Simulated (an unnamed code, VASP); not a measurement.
# Nb (bcc): VASP beside the unnamed code

One calculation is typed for both programs; each brings its own data sets. How far apart do they land? The cell is taken from a series of runs on this material, whose earlier steps may have relaxed, scaled, displaced or heated it; both programs get it as it stands.

Main program and level: unnamed code; plane waves, with VASP 6.6.1 beside it; B3LYP.

### Step 1. The starting structure

It takes space group Im-3m (No. 229, cubic). The conventional cell has a = 3.271 Å, b = 3.271 Å, c = 3.271 Å, α = 90.00°, β = 90.00°, γ = 90.00°. Nearest to Nb lie 8 Nb at 2.83 Å.

### Step 2. VASP: single point, B3LYP

A single point takes one fixed geometry, so differences don't come from the geometry; what else differs is listed under the comparison.

Lines of VASP's logs that name or quote its potential files are left out.

The run reads the wave functions of an earlier VASP run, which isn't shown here.

Input file INCAR:

```
SYSTEM = Nb
PREC = Accurate
ENCUT = 400
EDIFF = 1E-06
NELM = 100
ISMEAR = -1
SIGMA = 0.05
LREAL = .FALSE.
ALGO = Normal
LHFCALC = .TRUE.
AEXX = 0.2
GGA = B3
AGGAX = 0.72
AGGAC = 0.81
ALDAC = 0.19
LASPH = .TRUE.
NBANDS = 12
PRECFOCK = Fast
LORBIT = 11
LWAVE = .FALSE.
LCHARG = .FALSE.
KPAR = 8
ISIF = 2
```

Input file POSCAR:

```
Nb
1.0
   -1.6353933620      1.6353933620      1.6353933620
    1.6353933620     -1.6353933620      1.6353933620
    1.6353933620      1.6353933620     -1.6353933620
Nb
1
Direct
    0.0000000000      0.0000000000      0.0000000000
```

Input file KPOINTS:

```
Automatic mesh
0
Gamma
10 10 10
0 0 0
```

PAW data sets: Nb_sv (PBE family, release 64).

On the command line:

```
$ mpirun -np 8 vasp_std
```

Numbers of over 12 decimals in the logs are rounded to 6 here.

The log of the run:

```text
[banner, memory and clock lines left out]
running    8 mpi-ranks, on    1 nodes
 distrk:  each k-point on    1 cores,    8 groups
 distr:  one band on    1 cores,    1 groups

 POSCAR found type information on POSCAR Nb
 POSCAR found :  1 types and       1 ions
|                                                                             |
|           W    W    AA    RRRRR   N    N  II  N    N   GGGG   !!!           |
|           W    W   A  A   R    R  NN   N  II  NN   N  G    G  !!!           |
|           W    W  A    A  R    R  N N  N  II  N N  N  G       !!!           |
|           W WW W  AAAAAA  RRRRR   N  N N  II  N  N N  G  GGG   !            |
|           WW  WW  A    A  R   R   N   NN  II  N   NN  G    G                |
|           W    W  A    A  R    R  N    N  II  N    N   GGGG   !!!           |
|                                                                             |
|     For optimal performance we recommend to set                             |
|       NCORE = 2 up to number-of-cores-per-socket                            |
|     NCORE specifies how many cores store one orbital (NPAR=cpu/NCORE).      |
|     This setting can greatly improve the performance of VASP for DFT.       |
|     The default, NCORE=1 might be grossly inefficient on modern             |
|     multi-core architectures or massively parallel machines. Do your        |
|     Unfortunately you need to use the default for GW and RPA                |
|     calculations (for HF NCORE is supported but not extensively tested      |
|     yet).                                                                   |
|                                                                             |

|                                                                             |
|               ----> ADVICE to this user running VASP <----                  |
|                                                                             |
|     You enforced a specific xc type in the INCAR file but a different       |
|     [... a line on the potential file left out ...]
|     I HOPE YOU KNOW WHAT YOU ARE DOING!                                     |
|                                                                             |

 LDA part: xc-table for (Slater(with rela. corr.)+VWN3), standard interpolation
 found WAVECAR, reading the header
 POSCAR, INCAR and KPOINTS ok, starting setup
 FFT: planning ... GRIDC
 FFT: planning ... GRID_SOFT
 FFT: planning ... GRID
 reading WAVECAR
 the WAVECAR file was read successfully
 initial charge from wavefunction
 entering main loop
       N       E                     dE             d eps       ncg     rms          rms(c)
DAV:   1    -0.111034016062E+02   -0.11103E+02   -0.13498E-01  1152   0.548E+00    0.132E+00
DAV:   2    -0.111086323692E+02   -0.52308E-02   -0.59690E-03  1400   0.768E-01    0.793E-01
DAV:   3    -0.111089223210E+02   -0.28995E-03   -0.70192E-04  1776   0.340E-01    0.421E-01
DAV:   4    -0.111091785889E+02   -0.25627E-03   -0.13856E-04  1820   0.131E-01    0.231E-01
DAV:   5    -0.111092433488E+02   -0.64760E-04   -0.24998E-05  1760   0.498E-02    0.133E-01
DAV:   6    -0.111092488476E+02   -0.54988E-05   -0.29999E-06  1100   0.181E-02    0.786E-02
DAV:   7    -0.111092499349E+02   -0.10873E-05   -0.73520E-07   692   0.121E-02    0.484E-02
DAV:   8    -0.111092503776E+02   -0.44269E-06   -0.33536E-07   660   0.842E-03
   1 F= -.11109250E+02 E0= -.11108647E+02  d E =-.120705E-02
```

From OUTCAR (step 2):

```text
ion  position               nearest neighbor table
   1  0.000  0.000  0.000-

  LATTYP: Found a body centered cubic cell.
 ALAT       =     3.2707867240

 Subroutine GETGRP returns: Found 48 space group operations
 (whereof 48 operations were pure point group operations)

The static configuration has the point symmetry O_h .

 Found     47 irreducible k-points:

   k-points           NKPTS =     47   k-points in BZ     NKDIM =   1000   number of bands    NBANDS=     12

   dimension x,y,z NGX =    18 NGY =   18 NGZ =   18
   dimension x,y,z NGXF=    36 NGYF=   36 NGZF=   36

   ENCUT  =  400.0 eV  29.40 Ry    5.42 a.u.   4.62  4.62  4.62*2*pi/ulx,y,z

   NELECT =      13.0000    total number of electrons

 k-points in reciprocal lattice and weights: Automatic mesh
   0.00000000  0.00000000  0.00000000       0.001
   0.10000000  0.00000000  0.00000000       0.012
   0.20000000  0.00000000  0.00000000       0.012
   0.30000000  0.00000000  0.00000000       0.012
   0.40000000  0.00000000  0.00000000       0.012
   0.50000000  0.00000000  0.00000000       0.006
   0.10000000  0.10000000  0.00000000       0.024
   0.20000000  0.10000000  0.00000000       0.048
   0.30000000  0.10000000  0.00000000       0.048
[...]
0.50000000  0.50000000  0.40000000       0.012
   0.50000000  0.50000000  0.50000000       0.001

  exchange ACFDT corr.  =         0.00000000  see jH, gK, PRB 81, 115126

 average (electrostatic) potential at core
       1 -71.6936

 E-fermi :  11.8432

 k-point     1 :       0.0000    0.0000    0.0000
  band No.  band energies     occupation
      1     -45.8646      2.00000
      2     -19.9772      2.00000
      3     -19.9772      2.00000
      4     -19.9772      2.00000
      5       4.9137      2.00000
      6      12.5648      0.00000
      7      12.5648      0.00000
      8      12.5648      0.00000
      9      16.1244      0.00000
     10      16.1244      0.00000
    ...

 k-point     2 :       0.1000    0.0000    0.0000
  band No.  band energies     occupation
      1     -45.8360      2.00000
      2     -20.1476      2.00000
      3     -20.0276      2.00000
      4     -19.9785      2.00000
      5       5.3796      2.00000
      6      12.1547      0.00393
      7      12.3948      0.00003
      8      13.0073      0.00000
      9      15.7132      0.00000
     10      16.1091      0.00000
    ...

 k-point     3 :       0.2000    0.0000    0.0000
  band No.  band energies     occupation
    ...
      3     -20.1572      2.00000
      4     -19.9812      2.00000
      5       6.5306      2.00000
      6      11.0034      2.00000
      7      11.6502      1.95876
      8      14.2982      0.00000
      9      15.3780      0.00000
     10      16.1420      0.00000
     11      27.9757      0.00000
     12      29.7169      0.00000

  Total        1.0209130      1.0209130      1.0209130      0.0000000      0.0000000     -0.0000000
  in kB       93.4916127     93.4916127     93.4916127      0.0000000      0.0000000     -0.0000000
  external PRESSURE =      93.4916127 kB  Pullay stress =       0.0000000 kB

  energy-cutoff  :      400.00
  volume of cell :       17.50
      direct lattice vectors                 reciprocal lattice vectors
    -1.635393362  1.635393362  1.635393362     0.000000000  0.305736841  0.305736841
     1.635393362 -1.635393362  1.635393362     0.305736841  0.000000000  0.305736841
     1.635393362  1.635393362 -1.635393362     0.305736841  0.305736841  0.000000000

 POSITION                                       TOTAL-FORCE (eV/Angst)
 -----------------------------------------------------------------------------------
      0.00000      0.00000      0.00000        -0.000000     -0.000000      0.000000
 -----------------------------------------------------------------------------------
    total drift:                               -0.000000      0.000000     -0.000000

  FREE ENERGIE OF THE ION-ELECTRON SYSTEM (eV)
  ---------------------------------------------------
  free  energy   TOTEN  =       -11.1092503776 eV

  energy  without entropy=      -11.1080433308  energy(sigma->0) =      -11.10864685

 total charge
# of ion       s       p       d       tot
------------------------------------------
    1        2.220   6.007   2.587  10.814

[... 3 further parts left out ...]
```

The k-mesh is coarse for a metal.

The run ends at a pressure of 9.35 GPa.

(Continued in part 2 of 2.)

[Lines on the potential files, build, host, timing and source positions are cut from VASP's logs without a mark.]

[Logs are printed without paths, hosts, clocks, repeated set-up lines and the standing remarks that a program may print on its own settings, such as how far it seeks lower states.]

[Hosts, paths, dates, database ids (printed as entryN), source tags and the programs' standing remarks are cut or masked in the printed files.]

[VASP runs that did not converge can be left out without a line of their own.]
